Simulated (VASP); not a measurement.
# Li16O7 (a cell with a defect) in VASP: single point with PBE

Aim: the single point of Li16O7 (a cell with a defect) with PBE.

All numbers are computed with VASP 6.6.1; they aren't measurements. Logs are shortened: lines on timing, memory, paths and dates and some standing lists are left out, and cuts for length are marked.

## Step 1: The cell of the first run

The cell holds a defect, 23 atoms: a = 6.542 Å, b = 6.542 Å, c = 6.542 Å, α = 60.00°, β = 60.00°, γ = 60.00°.

## Step 2: Single point, PBE, collinear spin

INCAR

```
SYSTEM = Li16O7
ALGO = Normal
EDIFF = 1E-6
ENCUT = 520
GGA = PE
ISIF = 2
ISMEAR = -1
ISPIN = 2
LASPH = .TRUE.
LCHARG = .FALSE.
LORBIT = 11
LREAL = Auto
LWAVE = .FALSE.
MAGMOM = 0.01 0 0.01 0 0.01 0 0 0.01 0.01 0 0 0.01 0 0.01 0 0.01 0 0.02 0.02 0.02 0.02 0.02 0.02
NBANDS = 66
NELECT = 89.0
NELM = 150
NUPDOWN = 1.0
PREC = Accurate
SIGMA = 0.01
```

KPOINTS

```
k-points
0
G
  3 3 3
  0 0 0
```

POSCAR

```
Li16O7
1.0
    0.0000000000      4.6262097392      4.6262097392
    4.6262097392      0.0000000000      4.6262097392
    4.6262097392      4.6262097392      0.0000000000
Li O
16 7
Direct
    0.3642376902      0.3623575704      0.3614489414
    0.1227637553      0.1204676885      0.1198025472
    0.3633837302      0.3632629226      0.9096092842
    0.1214438406      0.1217997730      0.6346841548
    0.3638804225      0.9110899063      0.3618062968
    0.1222542908      0.6361367811      0.1202889645
    0.3646081738      0.8787515287      0.8765066395
    0.0895309435      0.6370745784      0.6350952631
    0.9121191814      0.3629045586      0.3608945683
    0.6370957040      0.1212593494      0.1190017792
    0.8797554318      0.3635919022      0.8778512985
    0.6380801694      0.0885888774      0.6359598026
    0.8789688325      0.8793197326      0.3621099235
    0.6375371993      0.6374154065      0.0871096275
    0.8802658206      0.8779800847      0.8773068234
    0.6384525582      0.6365622225      0.6355679370
    0.0008776269     -0.0000900669     -0.0015317677
    0.0009295957     -0.0000962727      0.4984337706
    0.0007395387      0.5000791908     -0.0017188320
    0.0010336213      0.4997600835      0.4983065773
    0.5007678462      0.0000527226     -0.0014314064
    0.5010553230     -0.0002757310      0.4986230368
    0.5008764544      0.4998998343     -0.0015370893
```

Potentials or basis: VASP PAW PBE potentials, release 64 (Li_sv, O).

Launch:

```bash
> cat potpaw_PBE.64/Li_sv/POTCAR potpaw_PBE.64/O/POTCAR > POTCAR
> mpirun -np 1 vasp_std > vasp.out
```

OUTCAR:

```text
SYSTEM = Li16O7
   EDIFF = 1E-6
   ENCUT = 520
   GGA = PE
   ISIF = 2
   ISMEAR = -1
   ISPIN = 2
   LASPH = .TRUE.
   LORBIT = 11
   LREAL = Auto
   NELECT = 89.0
   NELM = 150
   NUPDOWN = 1.0
   PREC = Accurate

 ion  position               nearest neighbor table
   1  0.364  0.362  0.361-  22 1.95  23 1.95  20 1.95   6 2.25   4 2.25  10 2.25  12 2.54  14 2.54
                             8 2.54
   2  0.123  0.120  0.120-  17 1.94  21 2.02  18 2.02  19 2.03  13 2.24  11 2.24   7 2.24   5 2.24
                             3 2.25   9 2.25
   3  0.363  0.363  0.910-  19 1.95  23 1.95  21 1.95  10 2.24   2 2.25   6 2.25  12 2.54   8 2.54
                            16 2.54
   4  0.121  0.122  0.635-  17 1.94  20 2.02  18 2.02  22 2.03  11 2.24   7 2.24  15 2.24   9 2.24
                             1 2.25   5 2.25
   5  0.364  0.911  0.362-  22 1.95  18 1.95  21 1.95   2 2.24  10 2.25   4 2.25  16 2.54   8 2.54
                            14 2.54
   6  0.122  0.636  0.120-  17 1.94  20 2.02  23 2.02  19 2.03  15 2.24   7 2.24  13 2.24   1 2.25
                             9 2.25   3 2.25
   7  0.365  0.879  0.877-  17 1.94  22 2.02  23 2.02  21 2.03   6 2.24   4 2.24   2 2.24  16 2.25
                            12 2.25  14 2.25
   8  0.090  0.637  0.635-  20 1.95  18 1.95  19 1.95  15 2.24  11 2.25  13 2.25   1 2.54   5 2.54
                             3 2.54
   9  0.912  0.363  0.361-  19 1.95  18 1.95  20 1.95   4 2.24   6 2.25   2 2.25  16 2.54  12 2.54
[... 25 lines left out ...]
  22  0.501  1.000  0.499-   5 1.95   1 1.95  16 1.95  12 1.95   7 2.02  13 2.02   4 2.03  10 2.03

  23  0.501  0.500  0.998-  14 1.95  16 1.95   3 1.95   1 1.95   6 2.02  10 2.02   7 2.02  11 2.02

  LATTYP: Found a face centered cubic cell.
 ALAT       =     9.2524194784

  Lattice vectors:

 A1 = (   0.0000000000,   4.6262097392,   4.6262097392)
 A2 = (   4.6262097392,   0.0000000000,   4.6262097392)
 A3 = (   4.6262097392,   4.6262097392,   0.0000000000)

Analysis of symmetry for initial positions (statically):
=====================================================================
 Subroutine PRICEL returns:
 Original cell was already a primitive cell.

 Routine SETGRP: Setting up the symmetry group for a
 face centered cubic supercell.

 Subroutine GETGRP returns: Found  1 space group operations
 (whereof  1 operations were pure point group operations)
 out of a pool of 48 trial point group operations.

The static configuration has the point symmetry C_1 .

Analysis of symmetry for dynamics (positions and initial velocities):
=====================================================================
 Subroutine PRICEL returns:
 Original cell was already a primitive cell.

 Routine SETGRP: Setting up the symmetry group for a
 face centered cubic supercell.

[... 194 lines left out ...]

  energy without entropy =     -107.05589914  energy(sigma->0) =     -107.05589914

 E-fermi :   1.2923     XC(G=0):  -9.3842

 val. band max:        3.4504077101   @ k =   0.3333   0.0000  -0.3333
 cond. band min:       3.7319749120   @ k =   0.0000   0.0000   0.0000
 fundamental gap:      0.2815672019
 Fermi energy:         3.7545462461

 spin component 1

 k-point     1 :       0.0000    0.0000    0.0000
  band No.  band energies     occupation
      1     -41.8973      1.00000
      2     -41.7590      1.00000
      3     -41.7589      1.00000
      4     -41.7588      1.00000
      5     -41.7557      1.00000
      6     -41.7285      1.00000
[... 815 lines left out ...]
     55      10.7545      0.00000
     56      11.5213      0.00000
 Fermi energy:         1.2922980219

 spin component 2

 k-point     1 :       0.0000    0.0000    0.0000
  band No.  band energies     occupation
      1     -41.8859      1.00000
      2     -41.7451      1.00000
      3     -41.7450      1.00000
      4     -41.7450      1.00000
      5     -41.7357      1.00000
      6     -41.7071      1.00000
[... 815 lines left out ...]
     55      11.2686      0.00000
     56      11.5898      0.00000
 [bands above 56 left out]

------------------------ aborting loop because EDIFF is reached ----------------------------------------

  FORCE on cell =-STRESS in cart. coord.  units (eV):
  Direction    XX          YY          ZZ          XY          YZ          ZX
  --------------------------------------------------------------------------------------
  -------------------------------------------------------------------------------------
  Total       -1.8541390     -1.8537967     -1.8491844     -0.0044706      0.0052199      0.0033674
  in kB      -15.0019228    -14.9991530    -14.9618344     -0.0361722      0.0422343      0.0272458
  external PRESSURE =     -14.9876368 kB  Pullay stress =       0.0000000 kB

 VOLUME and BASIS-vectors are now :
 -----------------------------------------------------------------------------
  energy-cutoff  :      520.00
  volume of cell :      198.02
      direct lattice vectors                 reciprocal lattice vectors
     0.000000000  4.626209739  4.626209739    -0.108079838  0.108079838  0.108079838
     4.626209739  0.000000000  4.626209739     0.108079838 -0.108079838  0.108079838
     4.626209739  4.626209739  0.000000000     0.108079838  0.108079838 -0.108079838

 POSITION                                       TOTAL-FORCE (eV/Angst)
 -----------------------------------------------------------------------------------
      3.34848      3.35718      3.36138         0.154981      0.151573      0.152935
      1.11154      1.12216      1.12524         0.002774     -0.006324     -0.002746
      5.88857      5.88913      3.36162        -0.156219     -0.153842      0.153396
      3.49965      3.49801      1.12530        -0.003233      0.004104     -0.000075
      5.88868      3.35718      5.89828        -0.153647      0.152709     -0.151374
      3.49938      1.12206      3.50848        -0.000176     -0.003633      0.000082
[... 15 lines left out ...]
      6.93167      4.62472      6.94292        -0.000315     -0.005958      0.000417
      6.93174      6.93626      4.62980        -0.001271      0.000107     -0.000290
 -----------------------------------------------------------------------------------
    total drift:                               -0.006374     -0.000011     -0.002889

  FREE ENERGIE OF THE ION-ELECTRON SYSTEM (eV)
  ---------------------------------------------------
  free  energy   TOTEN  =      -107.0558991382 eV

  energy  without entropy=     -107.0558991382  energy(sigma->0) =     -107.05589914

 total charge

# of ion       s       p       d       tot
------------------------------------------
    1        2.035   0.080   0.000   2.115
    2        2.035   0.082   0.000   2.117
    3        2.035   0.080   0.000   2.115
    4        2.035   0.082   0.000   2.117
    5        2.035   0.080   0.000   2.115
    6        2.035   0.082   0.000   2.117
[... 15 lines left out ...]
   22        1.535   3.489   0.000   5.024
   23        1.535   3.489   0.000   5.024
--------------------------------------------------
tot         43.305  25.755   0.000  69.059

 magnetization (x)

# of ion       s       p       d       tot
------------------------------------------
    1        0.003   0.008   0.000   0.011
    2       -0.000  -0.000   0.000  -0.000
    3        0.003   0.008   0.000   0.011
    4       -0.000  -0.000   0.000  -0.000
    5        0.003   0.008   0.000   0.011
    6       -0.000  -0.000   0.000  -0.000
[... 15 lines left out ...]
   22        0.001   0.014   0.000   0.015
   23        0.001   0.014   0.000   0.015
--------------------------------------------------
tot          0.032   0.152   0.000   0.183
```

stdout:

```text
POSCAR found type information on POSCAR LiO
 POSCAR found :  2 types and      23 ions
 scaLAPACK will be used
 LDA part: xc-table for (Slater+PW92), standard interpolation
 POSCAR, INCAR and KPOINTS ok, starting setup
 FFT: planning ... GRIDC
 FFT: planning ... GRID_SOFT
 FFT: planning ... GRID
 WAVECAR not read
 entering main loop
 the old and the new charge density differ
 old charge density:    90.00000 new   89.00000
    0.204E+01
```

It took 7.9 min on 1 thread of Intel Xeon 6975P-C (Granite Rapids), shared host; peak memory 0.55 GiB.

What came out:

- Free energy: -107.0559 eV
- Largest force: 0.268 eV/Å
- Net moment: 1.00 μB per cell
- Valence electrons inside the program's atomic spheres: Li 2.12; O 5.06, 5.02 (each value once)

Forces in eV/Å, atoms in the order of the input:
```
Li   0.155  0.152  0.153
Li   0.003 -0.006 -0.003
Li  -0.156 -0.154  0.153
Li  -0.003  0.004  0.000
Li  -0.154  0.153 -0.151
Li   0.000 -0.004  0.000
Li   0.005  0.004 -0.001
Li  -0.152  0.156  0.155
Li   0.154 -0.150 -0.154
Li   0.003  0.007  0.001
Li  -0.003 -0.003 -0.003
Li   0.151 -0.156  0.152
Li  -0.006  0.003  0.003
Li   0.152  0.154 -0.153
Li   0.004 -0.003  0.001
Li  -0.151 -0.157 -0.153
O   -0.001  0.000  0.000
O    0.000  0.000  0.000
O    0.000  0.006  0.000
O    0.006  0.001  0.000
O   -0.005  0.000 -0.001
O    0.000 -0.006  0.000
O   -0.001  0.000  0.000
```

Caveat: the k points lie up to 0.39 Å⁻¹ apart; the cell carries a net charge on a neutralising background, which shifts energy and pressure; the cell is charged against a uniform background, so pressure and absolute levels hang on convention; the cutoff is under 1.25 times the usual one of these potentials, so pressure, stress and relaxed cells hold a basis-set (Pulay) error; the total moment is fixed, so each spin has its own Fermi level and the state may be an excited one.
